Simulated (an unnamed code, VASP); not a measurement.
# H3C4 (liquid 1,3,5-triphenylbenzene at 473 K): VASP beside the unnamed code

Aim: how closely do two programs agree when they are given the same cell, functional and k mesh? The cell is taken from a series of runs on this material, whose earlier steps may have relaxed, scaled, displaced or heated it; both programs get it as it stands.

Program: the unnamed code. Level of theory: plane waves, with VASP 6.6.1 beside it; r2SCAN with D4. Results are calculated unless marked as measured.

## Step 1: The structure

The cell holds 168 atoms: 96 C and 72 H. Its edges and angles: a = 12.548 Å, b = 12.548 Å, c = 12.548 Å, α = 90.0°, β = 90.0°, γ = 90.0°. As first built, before any earlier steps moved the atoms or strained the cell (in the runner's words): 4 1,3,5-triphenylbenzene placed at random, at 1.03 g/cm^3; overlaps pushed apart, then 10 ps at 573 K with MMFF94 bonds, angles, torsions, charges and radii (Halgren, J. Comput. Chem. 17, 490 (1996)) in harmonic and 12-6 forms. Snapshot after 20 ps at 473 K and fixed volume.

## Step 2: VASP: single point, r2SCAN with D4

A single point takes one fixed geometry, so differences don't come from the geometry; what else differs is listed under the comparison.

Lines of VASP's logs that name or quote its potential files are left out.

File INCAR:

```
SYSTEM = H3C4
PREC = Accurate
ENCUT = 660
EDIFF = 1E-06
NELM = 120
ISMEAR = 0
SIGMA = 0.01
LREAL = Auto
ALGO = Normal
METAGGA = R2SCAN
IVDW = 13
VDW_S6 = 1
VDW_S8 = 0.6018749
VDW_A1 = 0.51559235
VDW_A2 = 5.77342911
LASPH = .TRUE.
NBANDS = 352
LORBIT = 11
LWAVE = .FALSE.
LCHARG = .FALSE.
ISIF = 2
GGA_COMPAT = .FALSE.
EFERMI = MIDGAP
LMIXTAU = .TRUE.
NCORE = 4
```

File POSCAR:

```
H3C4
1.0
   12.5484700000      0.0000000000      0.0000000000
    0.0000000000     12.5484700000      0.0000000000
    0.0000000000      0.0000000000     12.5484700000
C H
96 72
Direct
    0.7499200000      0.9003200000      0.4783200000
    0.7534000000      0.8043900000      0.4233200000
    0.6943100000      0.7176100000      0.4588600000
    0.6315000000      0.7276900000      0.5495600000
    0.6287500000      0.8231800000      0.6051200000
    0.6878700000      0.9111400000      0.5702600000
    0.6839100000      0.0130600000      0.6287000000
    0.7739700000      0.0780200000      0.6372500000
    0.7703000000      0.1732200000      0.6945400000
    0.8660800000      0.2410000000      0.7045300000
    0.9208500000      0.2750800000      0.6138600000
    0.0081900000      0.3424000000      0.6230300000
    0.0437200000      0.3746500000      0.7228600000
    0.9911700000      0.3392800000      0.8137300000
    0.9025500000      0.2738200000      0.8044100000
    0.6749200000      0.2040100000      0.7427300000
    0.5830200000      0.1418500000      0.7333000000
    0.4808400000      0.1755600000      0.7806900000
    0.4078000000      0.0997900000      0.8175900000
    0.3094600000      0.1300000000      0.8582200000
    0.2820000000      0.2372700000      0.8628700000
    0.3545600000      0.3137100000      0.8284100000
    0.4529300000      0.2832100000      0.7879800000
    0.5891900000      0.0465500000      0.6763100000
    0.1676200000      0.0576800000      0.1198700000
    0.2051900000      0.9559100000      0.0979900000
    0.1537500000      0.8925100000      0.0229500000
    0.0644200000      0.9313800000      0.9701500000
    0.0261200000      0.0326400000      0.9927800000
    0.0772200000      0.0973100000      0.0679100000
[... 132 atom lines left out ...]
    0.3463700000      0.8794100000      0.8922100000
    0.5313000000      0.8378000000      0.9469900000
    0.6142500000      0.6675500000      0.8921900000
    0.5117300000      0.5391200000      0.7828600000
    0.3274700000      0.5821600000      0.7264800000
    0.1420000000      0.6241800000      0.8386300000
```

File KPOINTS:

```
Automatic mesh
0
Gamma
1 1 1
0 0 0
```

Potentials, in the order of the species: C and H (PBE family, release 64).

The run is started by

```bash
mpirun -np 16 vasp_gam
```

Numbers of over 12 decimals in the logs are rounded to 6 here.

The log of the run:

```text
[banner, memory and clock lines left out]
running   16 mpi-ranks, on    1 nodes
[...]
|                                                                             |
|               ----> ADVICE to this user running VASP <----                  |
|                                                                             |
|     You enforced a specific xc type in the INCAR file but a different       |
|     [... a line on the potential file left out ...]
|     I HOPE YOU KNOW WHAT YOU ARE DOING!                                     |
|                                                                             |

 LDA part: xc-table for (None), standard interpolation
 POSCAR, INCAR and KPOINTS ok, starting setup
[...]
entering main loop
       N       E                     dE             d eps       ncg     rms          rms(c)
DAV:   1     0.340580266768E+04    0.34058E+04   -0.26353E+05   704   0.145E+03
DAV:   2    -0.936170966529E+03   -0.43420E+04   -0.40705E+04   880   0.299E+02
DAV:   3    -0.138400422436E+04   -0.44783E+03   -0.44289E+03   880   0.954E+01
DAV:   4    -0.139602715450E+04   -0.12023E+02   -0.11981E+02   856   0.177E+01
[...]
DAV:  28    -0.120194849899E+04   -0.92502E-05   -0.50259E-06   680   0.582E-03    0.682E-03
DAV:  29    -0.120194850095E+04   -0.19595E-05   -0.11386E-06   584   0.264E-03    0.301E-03
DAV:  30    -0.120194850064E+04    0.30971E-06   -0.50200E-07   504   0.175E-03
   1 F= -.12069067E+04 E0= -.12069067E+04  d E =0.000000E+00
```

OUTCAR, selected parts (step 2):

```text
  FREE ENERGIE OF THE ION-ELECTRON SYSTEM (eV)
  ---------------------------------------------------
  free  energy   TOTEN  =     -1206.9066991193 eV

  energy  without entropy=    -1206.9066991193  energy(sigma->0) =    -1206.90669912
```

The run ends at a pressure of -0.25 GPa, with forces up to 0.068 eV/Å.

## Step 3: unnamed code: single point, r2SCAN with D4

The unnamed code runs on its default PAW (the set named soft_2) files.

The same cell, functional and mesh now go to the unnamed code, which takes its cutoff from its data sets.

File input.yaml:

```yaml
crystal:
  lattice:
    - [12.54847, 0.0, 0.0]
    - [0.0, 12.54847, 0.0]
    - [0.0, 0.0, 12.54847]
  atoms:
    - { symbol: C, position: [0.74992, 0.90032, 0.47832] }
    - { symbol: C, position: [0.7534, 0.80439, 0.42332] }
    - { symbol: C, position: [0.69431, 0.71761, 0.45886] }
    - { symbol: C, position: [0.6315, 0.72769, 0.54956] }
    - { symbol: C, position: [0.62875, 0.82318, 0.60512] }
    - { symbol: C, position: [0.68787, 0.91114, 0.57026] }
    - { symbol: C, position: [0.68391, 0.01306, 0.6287] }
    - { symbol: C, position: [0.77397, 0.07802, 0.63725] }
    - { symbol: C, position: [0.7703, 0.17322, 0.69454] }
    - { symbol: C, position: [0.86608, 0.241, 0.70453] }
    - { symbol: C, position: [0.92085, 0.27508, 0.61386] }
    - { symbol: C, position: [0.00819, 0.3424, 0.62303] }
    - { symbol: C, position: [0.04372, 0.37465, 0.72286] }
    - { symbol: C, position: [0.99117, 0.33928, 0.81373] }
    - { symbol: C, position: [0.90255, 0.27382, 0.80441] }
    - { symbol: C, position: [0.67492, 0.20401, 0.74273] }
    - { symbol: C, position: [0.58302, 0.14185, 0.7333] }
    - { symbol: C, position: [0.48084, 0.17556, 0.78069] }
    - { symbol: C, position: [0.4078, 0.09979, 0.81759] }
    - { symbol: C, position: [0.30946, 0.13, 0.85822] }
    - { symbol: C, position: [0.282, 0.23727, 0.86287] }
    - { symbol: C, position: [0.35456, 0.31371, 0.82841] }
    - { symbol: C, position: [0.45293, 0.28321, 0.78798] }
    - { symbol: C, position: [0.58919, 0.04655, 0.67631] }
    - { symbol: H, position: [0.79404, 0.9683, 0.44865] }
    - { symbol: H, position: [0.80108, 0.79808, 0.35158] }
    - { symbol: H, position: [0.69657, 0.64285, 0.41566] }
    - { symbol: H, position: [0.58404, 0.66124, 0.57751] }
    - { symbol: H, position: [0.58164, 0.82889, 0.67726] }
    - { symbol: H, position: [0.8489, 0.05296, 0.60222] }
[... 132 atom lines left out ...]
    - { symbol: H, position: [0.34637, 0.87941, 0.89221] }
    - { symbol: H, position: [0.5313, 0.8378, 0.94699] }
    - { symbol: H, position: [0.61425, 0.66755, 0.89219] }
    - { symbol: H, position: [0.51173, 0.53912, 0.78286] }
    - { symbol: H, position: [0.32747, 0.58216, 0.72648] }
    - { symbol: H, position: [0.142, 0.62418, 0.83863] }
kpoints:
  mp_grid: { grid: [1, 1, 1] }
hamiltonian:
  xc: r2scan
  dispersion: d4
scf:
  occupations: { method: fixed }
output:
  forces: true
  stress: true
  populations: true
  dos:
    method: { smearing: { sigma: 0.08 } }
    de: 0.1
    projected: { site_lists: { C: [C], H: [H] } }
  eigenvalues: true
  write_density: true
  write_potential: true
  volumetric_format: npy
```

The run is started by

```bash
dft run input.yaml --threads 4 --pin off --max-ram 8192MiB --backend cpu --events-out ev --progress --plain --runs-dir out
```

The log of the run:

```text
Engine: dft, x86_64-unknown-linux-gnu
Pseudopotentials: kind: paw
Pseudopotential: C, paw, valence charge 4, recommended cutoff 500 eV (meta_gga), C.paw
Pseudopotential: H, paw, valence charge 1, recommended cutoff 500 eV (meta_gga), H.paw
Functional definition: r2SCAN
  parameter k0 = 0.174
  parameter k1 = 0.065
  parameter a1 = 4.9479
  exchange = r2scan_x(k0 = k0, k1 = k1, a1 = a1)
  correlation = r2scan_c
Crystal: 168 atoms, lattice volume = 1975.934 Å³
Basis set: ecut = 500 eV, 50181 PW (Γ), exchange–correlation on 384×384×384 points (64 copies of the dense FFT grid, shifted against one another)
Bands: 396, of which v1, the nominal top of the filled ones, is band 228 counted from 1 (227 counted from 0)
Symmetry: 1 space group operations
Space group: P1 (ITA 1), of the structure as read, at distance tolerance 1.3e-4 Å
k-points: 1
Non-local potential: C, projectors of the file, l = 0: 2, l = 1: 2, l = 2: 1
Non-local potential: H, projectors of the file, l = 0: 2, l = 1: 1
PAW form: soft (Blöchl's): semilocal exchange-correlation on the pseudo side does not see the compensation charge
PAW frozen core: C, regenerated for the run's functional (the file was generated under x = pbe(κ = 0.804, μ = 0.219515), c = pbe(β = 0.066725))
PAW one-centre angular grid: C, 302 points (default); XC on 239 of its mesh's 2573 points in the sphere
PAW one-centre angular grid: H, 302 points (default); XC on 160 Gauss nodes
Initial density: superposition of atomic densities (neutral atoms: chi_scale 0, normalization atom), corrected by the library's trained network
Initial wavefunctions: pseudopotential atomic-orbital guess
Functional: x = r2scan, c = r2scan; τ floored in thin density (d = 2e-4 eV/Å³)
SCF iter   1: F=—  HF=-25312.492681 eV  |F-HF|=—  |Δ(HF+E_count)|=         —  Δρ=5.72e-3  dr2=3.60e-1  dr2_τ=1.99e1  ethr=1.77e-3  ⟨swp⟩=5.0  Hψ=1383  notcnv=0  defer=165
preconditioner: auto → Resta (q_TF=auto, 2.137 Å⁻¹)  ε∞=2.3  [insulator: Δε(μ)=3.558 eV  Ē_g=15.562 eV  n_scr=340 (ndim 8)  ℏωp=17.8 eV  f_vac=0.250  ε∞_Penn≈2.3]
SCF iter   2: F=—  HF=-25311.833373 eV  |F-HF|=—  |Δ(HF+E_count)|=   6.59e-1  Δρ=3.60e-3  dr2=1.23e-1  dr2_τ=6.95e-3  ethr=7.89e-5  ⟨swp⟩=2.0  Hψ=689  notcnv=0  defer=163
SCF iter   3: F=—  HF=-25311.850034 eV  |F-HF|=—  |Δ(HF+E_count)|=   1.67e-2  Δρ=1.06e-3  dr2=2.96e-2  dr2_τ=5.01e-3  ethr=2.70e-5  ⟨swp⟩=3.0  Hψ=426  notcnv=0  defer=166
SCF iter   4: F=—  HF=-25311.847471 eV  |F-HF|=—  |Δ(HF+E_count)|=   2.56e-3  Δρ=3.29e-4  dr2=1.96e-3  dr2_τ=1.19e-4  ethr=6.49e-6  ⟨swp⟩=2.0  Hψ=466  notcnv=0  defer=166
SCF iter   5: F=—  HF=-25311.849239 eV  |F-HF|=—  |Δ(HF+E_count)|=   1.77e-3  Δρ=1.06e-4  dr2=4.51e-4  dr2_τ=2.77e-5  ethr=4.31e-7  ⟨swp⟩=2.0  Hψ=454  notcnv=0  defer=166
SCF iter   6: F=—  HF=-25311.849918 eV  |F-HF|=—  |Δ(HF+E_count)|=   6.80e-4  Δρ=5.29e-5  dr2=1.03e-4  dr2_τ=7.53e-6  ethr=9.88e-8  ⟨swp⟩=2.0  Hψ=410  notcnv=0  defer=160
SCF iter   7: F=—  HF=-25311.849967 eV  |F-HF|=—  |Δ(HF+E_count)|=   4.92e-5  Δρ=1.80e-5  dr2=1.12e-5  dr2_τ=7.49e-7  ethr=2.26e-8  ⟨swp⟩=2.0  Hψ=433  notcnv=0  defer=160
SCF iter   8: F=—  HF=-25311.850209 eV  |F-HF|=—  |Δ(HF+E_count)|=   2.41e-4  Δρ=5.73e-6  dr2=9.10e-7  dr2_τ=7.08e-8  ethr=2.46e-9  ⟨swp⟩=2.0  Hψ=599  notcnv=0  defer=160
SCF iter   9: F=—  HF=-25311.850212 eV  |F-HF|=—  |Δ(HF+E_count)|=   3.00e-6  Δρ=2.15e-6  dr2=1.86e-7  dr2_τ=1.43e-8  ethr=2.00e-10  ⟨swp⟩=2.0  Hψ=450  notcnv=0  defer=160
SCF iter  10: F=-25311.850212 eV  HF=-25311.850212 eV  |F-HF|=6.68e-8  |Δ(HF+E_count)|=   3.73e-7  Δρ=7.43e-7  dr2=2.49e-8  dr2_τ=1.64e-9  ethr=2.19e-11  ⟨swp⟩=25.0  Hψ=4241  notcnv=0
SCF 1 converged in 10 iterations: F = -25311.850212 eV  dr2 = 2.49e-8
  greatest PAW one-centre occupation: 0.691 electrons in one spin orbital (limit 2), on the C atom at site 105 (counted from 0), in its partial waves of l = 0
[...]
atom 154  H     -0.00547148     0.00201065     0.00323416
  atom 155  H      0.00019756     0.00121083     0.00224759
  atom 156  H     -0.00076400     0.00100213    -0.00139638
  atom 157  H      0.00301730     0.00257439     0.00158410
  atom 158  H      0.00055317     0.00006806     0.00143875
  atom 159  H     -0.00064583    -0.00081566    -0.00012053
  atom 160  H     -0.00232427    -0.00278259    -0.00014786
  atom 161  H     -0.00093186    -0.00087273     0.00006022
  atom 162  H     -0.00129523    -0.00016552     0.00007688
  atom 163  H     -0.00096626    -0.00739849    -0.00521975
  atom 164  H     -0.00408660    -0.01102598    -0.00590410
  atom 165  H      0.00111024    -0.00147964     0.00248324
  atom 166  H     -0.00203251     0.00819001     0.00590462
  atom 167  H      0.00496672     0.00925956     0.00748161
  atom 168  H     -0.00070895     0.00028850     0.00039991
  max |Σ_I F_I| component: 6.09e-5 eV/Å
--- Stress (GPa, compression-positive) ---
       -0.342350      -0.086838      -0.008749
       -0.086838      -0.275576       0.050733
       -0.008749       0.050733      -0.347929
  P = ⅓ Tr σ = -0.3220 GPa (-3.220 kbar)
--- Band table (eV) ---
  k-point 0: bands = [... 224 lower, -0.6724, -0.6206, -0.5394, -0.4561, 3.1150, 3.1390, 3.2015, 3.2397, ... 164 higher]
--- Löwdin populations: 168 sites ---
  site symbol       q [e]
     0      C      4.1328
     1      C      4.1295
     2      C      4.1374
     3      C      4.1140
     4      C      4.1258
     5      C      3.9546
     6      C      3.9468
     7      C      4.1449
     8      C      3.9481
     9      C      3.9552
    10      C      4.1318
    11      C      4.1218
    12      C      4.1263
    13      C      4.1117
    14      C      4.1251
    15      C      4.1502
    16      C      3.9497
    17      C      3.9556
    18      C      4.1322
    19      C      4.1197
    20      C      4.1252
    21      C      4.1306
    22      C      4.1308
    23      C      4.1363
[...]
160      H      0.7992
   161      H      0.8090
   162      H      0.8121
   163      H      0.7977
   164      H      0.7954
   165      H      0.8179
   166      H      0.8065
   167      H      0.8074
  spilling = 0.012457 (of n_electrons = 456.000000)
```

Run time: 27 s. Hardware: 4 threads of AMD EPYC 9R45 (Zen 5), shared host; peak memory 5.3 GiB.

The column dr2 measures how far the density is from self-consistency, as an energy; F and HF (Harris–Foulkes) agree once it is small.

## Step 4: Differences

Known differences besides the potentials themselves: VASP keeps PBE cores, the unnamed code makes them for the functional; fixed occupations in the unnamed code, narrow Gaussian smearing in VASP; the cutoff is 500 eV in the unnamed code and 660 eV in VASP (PREC = Accurate, projectors in real space). Total energies have different zeros and are not compared.

Both answers:

| quantity | unnamed code | VASP | difference |
| --- | --- | --- | --- |
| pressure (GPa) | -0.32 | -0.25 | -0.07 |
| gap on the k mesh (eV) | 3.571 | 3.573 | -0.002 |

Forces on 10 of the 168 atoms, those with the largest forces and the largest differences (eV/Å; atoms numbered as in POSCAR):

| atom | unnamed code x, y, z | VASP x, y, z |
| --- | --- | --- |
| H109 | 0.004, -0.013, 0.000 | 0.017, -0.061, -0.002 |
| H112 | -0.005, 0.014, 0.001 | -0.017, 0.061, 0.003 |
| H114 | -0.002, 0.000, 0.001 | -0.043, -0.028, -0.005 |
| H121 | 0.001, -0.008, -0.006 | 0.018, -0.040, -0.039 |
| H122 | -0.008, -0.006, -0.010 | -0.038, -0.028, -0.040 |
| H124 | -0.002, 0.011, 0.007 | -0.019, 0.042, 0.041 |
| H125 | 0.009, 0.010, 0.014 | 0.040, 0.032, 0.045 |
| H126 | -0.002, 0.002, -0.001 | -0.019, 0.048, 0.007 |
| H134 | -0.007, 0.004, 0.004 | -0.048, 0.011, 0.027 |
| H150 | -0.003, -0.004, 0.002 | -0.004, -0.047, -0.023 |

The forces differ by 20 meV/Å r.m.s., where the r.m.s. force is 0.004 eV/Å in the unnamed code and 0.021 eV/Å in VASP: the atoms lie near their places of rest in the unnamed code, so a percentage would say little (all taken over all components). A gap on the mesh is an upper bound, since the band edges may lie between its points.

## Step 5: Outcome

```json
{"r.m.s. force difference (single point, r2SCAN with D4)": "20 meV/Å"}
```

**Reading.** The r.m.s. force difference is 20 meV/Å (single point, r2SCAN with D4), beyond the 12 meV/Å picked in this series as the mark of a large difference. What causes the difference of the single point, r2SCAN with D4 pair stays open here. Such differences can come from data sets, numerical settings and the points named under the comparisons, not from the functional's error against experiment.

[Lines on the potential files, build, host, timing and source positions are cut from VASP's logs without a mark.]

[Logs are printed without paths, hosts, clocks, repeated set-up lines and the standing remarks that a program may print on its own settings, such as how far it seeks lower states.]

[Hosts, paths, dates, database ids (printed as entryN), source tags and the programs' standing remarks are cut or masked in the printed files.]

[VASP runs that did not converge can be left out without a line of their own.]

[The MMFF94 radii named for the starting cell were scaled by 0.96; in molecules described by MMFF94, hydrogen bound to N, O or S took a small fixed 12-6 site in their place.]
